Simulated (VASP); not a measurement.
# LaPb3 (Pm-3m) in VASP: a series of runs

Runs on LaPb3. Level: r2SCAN. Tasks: single point.

Program: VASP 6.6.1. These are calculated values, not measurements. Logs are shortened: lines on timing, memory, paths and dates and some standing lists are left out, and cuts for length are marked.

## Step 1: The cell of the first run

Symmetry: Pm-3m, No. 221, cubic system. Conventional cell: a = 5.018 Å, b = 5.018 Å, c = 5.018 Å, α = 90.00°, β = 90.00°, γ = 90.00°. Within 4.7 Å of La (site symmetry m-3m) lie 12 Pb at 3.55 Å. Pb (site symmetry 4/mmm) has 4 La at 3.55 Å and 8 Pb at 3.55 Å within 4.7 Å.

## Step 2: Single point, r2SCAN

POSCAR reads:

```
LaPb3
1.0
    5.0175054900      0.0000000000      0.0000000000
    0.0000000000      5.0175054900      0.0000000000
    0.0000000000      0.0000000000      5.0175054900
La Pb
1 3
Direct
    0.0000000000      0.0000000000      0.0000000000
    0.0000000000      0.5000000000      0.5000000000
    0.5000000000      0.0000000000      0.5000000000
    0.5000000000      0.5000000000      0.0000000000
```

INCAR.step1 reads:

```
ALGO     = Normal         # electronic algorithm
EDIFF    = 1E-4           # SCF threshold, eV
ENCUT    = 520            # plane-wave cutoff, eV
GGA      = PE             # functional
ISMEAR   = -1             # smearing method
LASPH    = T              # aspherical terms in the spheres
LCHARG   = F              # write CHGCAR
LREAL    = F              # projectors in reciprocal space
LWAVE    = T              # write WAVECAR
NBANDS   = 34             # bands
NELM     = 100            # most SCF steps
PREC     = Accurate       # precision mode
SIGMA    = 0.1            # smearing width, eV
```

INCAR.step2 reads:

```
ALGO     = Normal         # electronic algorithm
EDIFF    = 1E-6           # SCF threshold, eV
ENCUT    = 520            # plane-wave cutoff, eV
ISIF     = 2              # what is computed and relaxed
ISMEAR   = -1             # smearing method
ISTART   = 1            
LASPH    = T              # aspherical terms in the spheres
LCHARG   = F              # write CHGCAR
LMIXTAU  = T            
LREAL    = F              # projectors in reciprocal space
LWAVE    = F              # write WAVECAR
METAGGA  = R2SCAN         # meta-GGA
NBANDS   = 34             # bands
NELM     = 100            # most SCF steps
PREC     = Accurate       # precision mode
SIGMA    = 0.1            # smearing width, eV
```

KPOINTS reads:

```
k-points
0
Gamma
  4 4 4
```

Potentials or basis: VASP PAW PBE potentials, release 64 (La, Pb_d).

Started as:

```console
$ cat potpaw_PBE.64/La/POTCAR potpaw_PBE.64/Pb_d/POTCAR > POTCAR
$ cp INCAR.step1 INCAR
$ mpirun -np 1 vasp_std > vasp.out
$ cp INCAR.step2 INCAR
$ mpirun -np 1 vasp_std > vasp.out
```

OUTCAR:

```text
EDIFF = 1E-6
   ENCUT = 520
   ISIF = 2
   ISMEAR = -1
   ISTART = 1
   LASPH = T
   LREAL = F
   METAGGA = R2SCAN
   NELM = 100
   PREC = Accurate

 ion  position               nearest neighbor table
   1  0.000  0.000  0.000-   2 3.55   3 3.55   4 3.55   2 3.55   3 3.55   2 3.55   4 3.55   2 3.55
                             3 3.55   4 3.55   3 3.55   4 3.55
   2  0.000  0.500  0.500-   1 3.55   3 3.55   4 3.55   1 3.55   4 3.55   1 3.55   3 3.55   1 3.55
                             3 3.55   4 3.55   4 3.55   3 3.55
   3  0.500  0.000  0.500-   1 3.55   2 3.55   4 3.55   1 3.55   4 3.55   2 3.55   4 3.55   4 3.55
                             1 3.55   2 3.55   1 3.55   2 3.55
   4  0.500  0.500  0.000-   1 3.55   2 3.55   3 3.55   2 3.55   3 3.55   1 3.55   3 3.55   3 3.55
                             1 3.55   2 3.55   2 3.55   1 3.55

  LATTYP: Found a simple cubic cell.
 ALAT       =     5.0175054900

  Lattice vectors:

 A1 = (   5.0175054900,   0.0000000000,   0.0000000000)
 A2 = (   0.0000000000,   5.0175054900,   0.0000000000)
 A3 = (   0.0000000000,   0.0000000000,   5.0175054900)

Analysis of symmetry for initial positions (statically):
=====================================================================
 Subroutine PRICEL returns:
 Original cell was already a primitive cell.

 Routine SETGRP: Setting up the symmetry group for a
 simple cubic supercell.

 Subroutine GETGRP returns: Found 48 space group operations
 (whereof 48 operations were pure point group operations)
 out of a pool of 48 trial point group operations.

The static configuration has the point symmetry O_h .

Analysis of symmetry for dynamics (positions and initial velocities):
=====================================================================
 Subroutine PRICEL returns:
 Original cell was already a primitive cell.

 Routine SETGRP: Setting up the symmetry group for a
 simple cubic supercell.

 Subroutine GETGRP returns: Found 48 space group operations
 (whereof 48 operations were pure point group operations)
 out of a pool of 48 trial point group operations.

The dynamic configuration has the point symmetry O_h .

 Subroutine INISYM returns: Found 48 space group operations
 (whereof 48 operations are pure point group operations),
 and found     1 'primitive' translations

----------------------------------------------------------------------------------------

                                     Primitive cell

  volume of cell :     126.3175

  direct lattice vectors                    reciprocal lattice vectors
     5.017505490  0.000000000  0.000000000     0.199302223  0.000000000  0.000000000
     0.000000000  5.017505490  0.000000000     0.000000000  0.199302223  0.000000000
     0.000000000  0.000000000  5.017505490     0.000000000  0.000000000  0.199302223

  length of vectors
     5.017505490  5.017505490  5.017505490     0.199302223  0.199302223  0.199302223

  position of ions in fractional coordinates (direct lattice)
     0.000000000  0.000000000  0.000000000
     0.000000000  0.500000000  0.500000000
     0.500000000  0.000000000  0.500000000
     0.500000000  0.500000000  0.000000000

  ion indices of the primitive-cell ions
   primitive index   ion index
                 1           1
                 2           2
                 3           3
                 4           4

----------------------------------------------------------------------------------------

 KPOINTS: k-points

Automatic generation of k-mesh.
 Grid dimensions read from file:
 generate k-points for:    4    4    4

 Generating k-lattice:

  Cartesian coordinates                     Fractional coordinates (reciprocal lattice)
     0.049825556  0.000000000  0.000000000     0.250000000  0.000000000  0.000000000
     0.000000000  0.049825556  0.000000000     0.000000000  0.250000000  0.000000000
     0.000000000  0.000000000  0.049825556     0.000000000  0.000000000  0.250000000

  Length of vectors
     0.049825556  0.049825556  0.049825556

  Shift w.r.t. Gamma in fractional coordinates (k-lattice)
     0.000000000  0.000000000  0.000000000

 Subroutine IBZKPT returns following result:
 ===========================================

 Found     10 irreducible k-points:

 Following reciprocal coordinates:
            Coordinates               Weight
  0.000000  0.000000  0.000000      1.000000
  0.250000  0.000000  0.000000      6.000000
  0.500000  0.000000  0.000000      3.000000
  0.250000  0.250000  0.000000     12.000000
  0.500000  0.250000  0.000000     12.000000
  0.500000  0.500000  0.000000      3.000000
  0.250000  0.250000  0.250000      8.000000
  0.500000  0.250000  0.250000     12.000000
  0.500000  0.500000  0.250000      6.000000
  0.500000  0.500000  0.500000      1.000000
   k-points           NKPTS =     10   k-points in BZ     NKDIM =     10   number of bands    NBANDS=     34
   number of dos      NEDOS =    301   number of ions     NIONS =      4
   total plane-waves  NPLWV =  64000
   dimension x,y,z NGX =    40 NGY =   40 NGZ =   40
   dimension x,y,z NGXF=    80 NGYF=   80 NGZF=   80
   ions per type =               1   3
   NGX,Y,Z   is equivalent  to a cutoff of  13.25, 13.25, 13.25 a.u.
   NGXF,Y,Z  is equivalent  to a cutoff of  26.51, 26.51, 26.51 a.u.
 SYSTEM =  unknown system
   PREC   = accura    normal or accurate (medium, high low for compatibility)
   ISTART =      1    job   : 0-new  1-cont  2-samecut
   ICHARG =      0    charge: 1-file 2-atom 10-const
   ISPIN  =      1    spin polarized calculation?
   LNONCOLLINEAR =      F non collinear calculations
   LSORBIT =      F    spin-orbit coupling
   LASPH  =      T    aspherical Exc in radial PAW
   ENCUT  =  520.0 eV  38.22 Ry    6.18 a.u.   9.33  9.33  9.33*2*pi/ulx,y,z
   NELM   =    100;   NELMIN=  2; NELMDL=  0     # of ELM steps
   EDIFF  = 0.1E-05   stopping-criterion for ELM
   LREAL  =      F    real-space projection
   EDIFFG = 0.1E-04   stopping-criterion for IOM
   NSW    =      0    number of steps for IOM
   IBRION =     -1    ionic relax: 0-MD 1-quasi-New 2-CG
   NFREE  =      0    steps in history (QN), initial steepest desc. (CG)
   ISIF   =      2    stress and relaxation
   ISYM   =      2    0-nonsym 1-usesym 2-fastsym
   POTIM  = 0.5000    time-step for ionic-motion
   TEBEG  =    0.0;   TEEND  =   0.0 temperature during run
   PSTRESS=    0.0 pullay stress
   NELECT =      53.0000    total number of electrons
   NUPDOWN=      -1.0000    fix difference up-down
   EMIN   =  10.00;   EMAX   =-10.00  energy-range for DOS
   EFERMI =   0.00;   METHOD = LEGACY
   ISMEAR =    -1;   SIGMA  =   0.10  broadening in eV -4-tet -1-fermi 0-gaus
   EFERMI_NEDOS =   21; number of points for ismear=-14 and -15
   IALGO  =     38    algorithm
   IMIX   =      4    mixing-type and parameters
     AMIX     =   0.40;   BMIX     =  1.00
     AMIX_MAG =   1.60;   BMIX_MAG =  1.00
  volume/ion in A,a.u.               =      31.58       213.11
  Fermi-wavevector in a.u.,A,eV,Ry     =   1.225591  2.316031 20.436951  1.502074
  Thomas-Fermi vector in A             =   2.360623
   LORBIT       =      0    0 simple, 1 ext, 2 COOP (PROOUT), +10 PAW based schemes
   METAGGA = R2SCAN    functional components
   LHFCALC =     F    Hartree Fock is set to
   AEXX    =    0.0000 exact exchange contribution
   IVDW    =     0    specifies the selected vdW correction
   LEPSILON=     F    determine dielectric tensor
   LRPA    =     F    only Hartree local field effects (RPA)
 non-spin polarized calculation
  energy-cutoff  :      520.00
  volume of cell :      126.32
 maximum number of plane-waves:      3448
 NGX is ok and might be reduce to    40
   NGX = 19   NGY = 19   NGZ = 19

 number of electron      53.0000012 magnetization

 Free energy of the ion-electron system (eV)
  ---------------------------------------------------
  ext. energy  EPLUGINS =         0.00000000
  ---------------------------------------------------
  free energy    TOTEN  =      -200.69128161 eV

  energy without entropy =     -200.59578306  energy(sigma->0) =     -200.64353234

 E-fermi :   7.5757     XC(G=0): -10.7918

 val. band max:        7.3615633102   @ k =   0.2500   0.2500   0.0000
 cond. band min:       7.6141989235   @ k =   0.5000   0.0000   0.0000
 fundamental gap:      0.2526356134
 Fermi energy:         7.5756605512

 k-point     1 :       0.0000    0.0000    0.0000
  band No.  band energies     occupation
      1     -26.9047      2.00000
      2     -10.1867      2.00000
      3     -10.1867      2.00000
      4     -10.1867      2.00000
      5     -10.0156      2.00000
      6     -10.0156      2.00000
[... 26 lines left out ...]
     33       9.3466      0.00000
     34       9.4407      0.00000

 k-point     2 :       0.2500    0.0000    0.0000
  band No.  band energies     occupation
      1     -26.9036      2.00000
      2     -10.3260      2.00000
      3     -10.2926      2.00000
      4     -10.2926      2.00000
      5     -10.0073      2.00000
      6      -9.9405      2.00000
[... 26 lines left out ...]
     33       9.4724      0.00000
     34       9.5327      0.00000

 k-point     3 :       0.5000    0.0000    0.0000
  band No.  band energies     occupation
      1     -26.9024      2.00000
      2     -10.4236      2.00000
      3     -10.3628      2.00000
      4     -10.3628      2.00000
      5      -9.9984      2.00000
      6      -9.8505      2.00000
[... 26 lines left out ...]
     33       9.4870      0.00000
     34       9.5622      0.00000

 k-point     4 :       0.2500    0.2500    0.0000
  band No.  band energies     occupation
      1     -26.9026      2.00000
      2     -10.3886      2.00000
      3     -10.3619      2.00000
      4     -10.2786      2.00000
      5      -9.9578      2.00000
      6      -9.9539      2.00000
[... 26 lines left out ...]
     33       9.4966      0.00000
     34       9.5418      0.00000

 k-point     5 :       0.5000    0.2500    0.0000
  band No.  band energies     occupation
      1     -26.9015      2.00000
      2     -10.4172      2.00000
      3     -10.3846      2.00000
      4     -10.3528      2.00000
      5      -9.9515      2.00000
      6      -9.8846      2.00000
[... 26 lines left out ...]
     33       9.4672      0.00000
     34       9.4986      0.00000

 k-point     6 :       0.5000    0.5000    0.0000
  band No.  band energies     occupation
      1     -26.9006      2.00000
      2     -10.4637      2.00000
      3     -10.3414      2.00000
      4     -10.3414      2.00000
      5      -9.9056      2.00000
      6      -9.9056      2.00000
[... 26 lines left out ...]
     33       9.5032      0.00000
     34       9.5914      0.00000

 k-point     7 :       0.2500    0.2500    0.2500
  band No.  band energies     occupation
      1     -26.9017      2.00000
      2     -10.4431      2.00000
      3     -10.2934      2.00000
      4     -10.2934      2.00000
      5      -9.9688      2.00000
      6      -9.9271      2.00000
[... 26 lines left out ...]
     33       9.5203      0.00000
     34       9.5949      0.00000

 k-point     8 :       0.5000    0.2500    0.2500
  band No.  band energies     occupation
      1     -26.9008      2.00000
      2     -10.4125      2.00000
      3     -10.3417      2.00000
      4     -10.3077      2.00000
      5      -9.9433      2.00000
      6      -9.8936      2.00000
[... 26 lines left out ...]
     33       9.5079      0.00000
     34       9.6044      0.00000

 k-point     9 :       0.5000    0.5000    0.2500
  band No.  band energies     occupation
      1     -26.9000      2.00000
      2     -10.3765      2.00000
      3     -10.2927      2.00000
      4     -10.2927      2.00000
      5      -9.9132      2.00000
      6      -9.9132      2.00000
[... 26 lines left out ...]
     33       9.4881      0.00000
     34      10.0677      0.00000

 k-point    10 :       0.5000    0.5000    0.5000
  band No.  band energies     occupation
      1     -26.8994      2.00000
      2     -10.2352      2.00000
      3     -10.2352      2.00000
      4     -10.2352      2.00000
      5      -9.9307      2.00000
      6      -9.9307      2.00000
[... 26 lines left out ...]
     33       9.5412      0.00000
     34      10.4433      0.00000

------------------------ aborting loop because EDIFF is reached ----------------------------------------

  FORCE on cell =-STRESS in cart. coord.  units (eV):
  Direction    XX          YY          ZZ          XY          YZ          ZX
  --------------------------------------------------------------------------------------
  -------------------------------------------------------------------------------------
  Total       -1.2558428     -1.2558428     -1.2558428      0.0000000      0.0000000     -0.0000000
  in kB      -15.9287719    -15.9287719    -15.9287719      0.0000000      0.0000000     -0.0000000
  external PRESSURE =     -15.9287719 kB  Pullay stress =       0.0000000 kB

 VOLUME and BASIS-vectors are now :
 -----------------------------------------------------------------------------
  energy-cutoff  :      520.00
  volume of cell :      126.32
      direct lattice vectors                 reciprocal lattice vectors
     5.017505490  0.000000000  0.000000000     0.199302223  0.000000000  0.000000000
     0.000000000  5.017505490  0.000000000     0.000000000  0.199302223  0.000000000
     0.000000000  0.000000000  5.017505490     0.000000000  0.000000000  0.199302223

 POSITION                                       TOTAL-FORCE (eV/Angst)
 -----------------------------------------------------------------------------------
      0.00000      0.00000      0.00000         0.000000      0.000000      0.000000
      0.00000      2.50875      2.50875         0.000000      0.000000      0.000000
      2.50875      0.00000      2.50875         0.000000      0.000000      0.000000
      2.50875      2.50875      0.00000         0.000000      0.000000      0.000000
 -----------------------------------------------------------------------------------
    total drift:                                0.000000      0.000000     -0.000000

  FREE ENERGIE OF THE ION-ELECTRON SYSTEM (eV)
  ---------------------------------------------------
  free  energy   TOTEN  =      -200.6912816104 eV

  energy  without entropy=     -200.5957830646  energy(sigma->0) =     -200.64353234
```

Run time: 4 min. Hardware: 1 thread of Intel Xeon Platinum 8488C (Sapphire Rapids), shared host; peak memory 0.28 GiB.

Results:

```yaml
Free_energy: -200.6913 eV
Pressure: -1.6 GPa
Band_gap_on_the_k_mesh: zero (an odd number of electrons rules out a gap without spin polarisation)
```

Caveat: the PAW data sets were made with another functional, which shifts forces and pressure a little; spin-orbit coupling is left out, which moves the levels of the heavy elements.

## Step 3: Single point, r2SCAN

POSCAR is that of step 2.

INCAR.step1 reads:

```
SYSTEM = LaPb3
PREC     = Accurate       ! precision mode
ENCUT    = 520            ! plane-wave cutoff, eV
ISMEAR   = 0              ! smearing method
SIGMA    = 0.005          ! smearing width, eV
LREAL    = .FALSE.        ! projectors in reciprocal space
LASPH    = .TRUE.         ! aspherical terms in the spheres
NELM     = 80             ! most SCF steps
NBANDS   = 34             ! bands
GGA      = PE             ! functional
ALGO     = Normal         ! electronic algorithm
EDIFF    = 1E-4           ! SCF threshold, eV
LWAVE    = .TRUE.         ! write WAVECAR
LCHARG   = .FALSE.        ! write CHGCAR
```

INCAR.step2 reads:

```
SYSTEM = LaPb3
PREC     = Accurate       ! precision mode
ENCUT    = 520            ! plane-wave cutoff, eV
EDIFF    = 1E-7           ! SCF threshold, eV
ISMEAR   = 0              ! smearing method
SIGMA    = 0.005          ! smearing width, eV
LREAL    = .FALSE.        ! projectors in reciprocal space
LASPH    = .TRUE.         ! aspherical terms in the spheres
NELM     = 80             ! most SCF steps
ALGO     = Normal         ! electronic algorithm
ISIF     = 2              ! what is computed and relaxed
LWAVE    = .FALSE.        ! write WAVECAR
LCHARG   = .TRUE.         ! write CHGCAR
METAGGA  = R2SCAN         ! meta-GGA
LMIXTAU  = .TRUE.       
LELF     = .TRUE.         ! ELF
LVHAR    = .TRUE.       
NBANDS   = 34             ! bands
ISTART   = 1
```

KPOINTS reads:

```
Automatic mesh
0
G
  4 4 4
  0 0 0
```

Potentials or basis: VASP PAW PBE potentials, release 64 (La, Pb_d).

Started as:

```console
$ cat potpaw_PBE.64/La/POTCAR potpaw_PBE.64/Pb_d/POTCAR > POTCAR
$ cp INCAR.step1 INCAR
$ mpirun -np 1 vasp_std > vasp.out
$ cp INCAR.step2 INCAR
$ mpirun -np 1 vasp_std > vasp.out
```

Run time: 3.7 min. Hardware: 1 thread of Intel Xeon Platinum 8488C (Sapphire Rapids), shared host; peak memory 0.28 GiB.

Results (log left out):

```yaml
Free_energy: -200.6330 eV
Pressure: -1.6 GPa
Band_gap_on_the_k_mesh: zero (an odd number of electrons rules out a gap without spin polarisation)
```

Levels at points of the mesh, in eV from the Fermi level:
```csv
k point,band 23,band 24,band 25,band 26,band 27,band 28,band 29,band 30
"(0.00, 0.00, 0.00)",-2.48,-2.48,-2.48,0.78,0.78,0.78,1.56,1.56
"(0.50, 0.00, 0.00)",-2.41,-2.41,-1.68,-0.37,-0.03,-0.03,0.86,1.76
"(0.50, 0.50, 0.00)",-3.97,-1.34,-1.34,-1.08,0.21,0.21,0.21,1.74
"(0.50, 0.50, 0.50)",-4.23,-2.79,-2.79,-2.79,1.63,1.63,1.63,1.76
```

Caveat: the PAW data sets were made with another functional, which shifts forces and pressure a little; spin-orbit coupling is left out, which moves the levels of the heavy elements.

(Part 1 of 2 ends here.)

The gap in the log of VASP goes by the Fermi energy; the results here count the filled bands.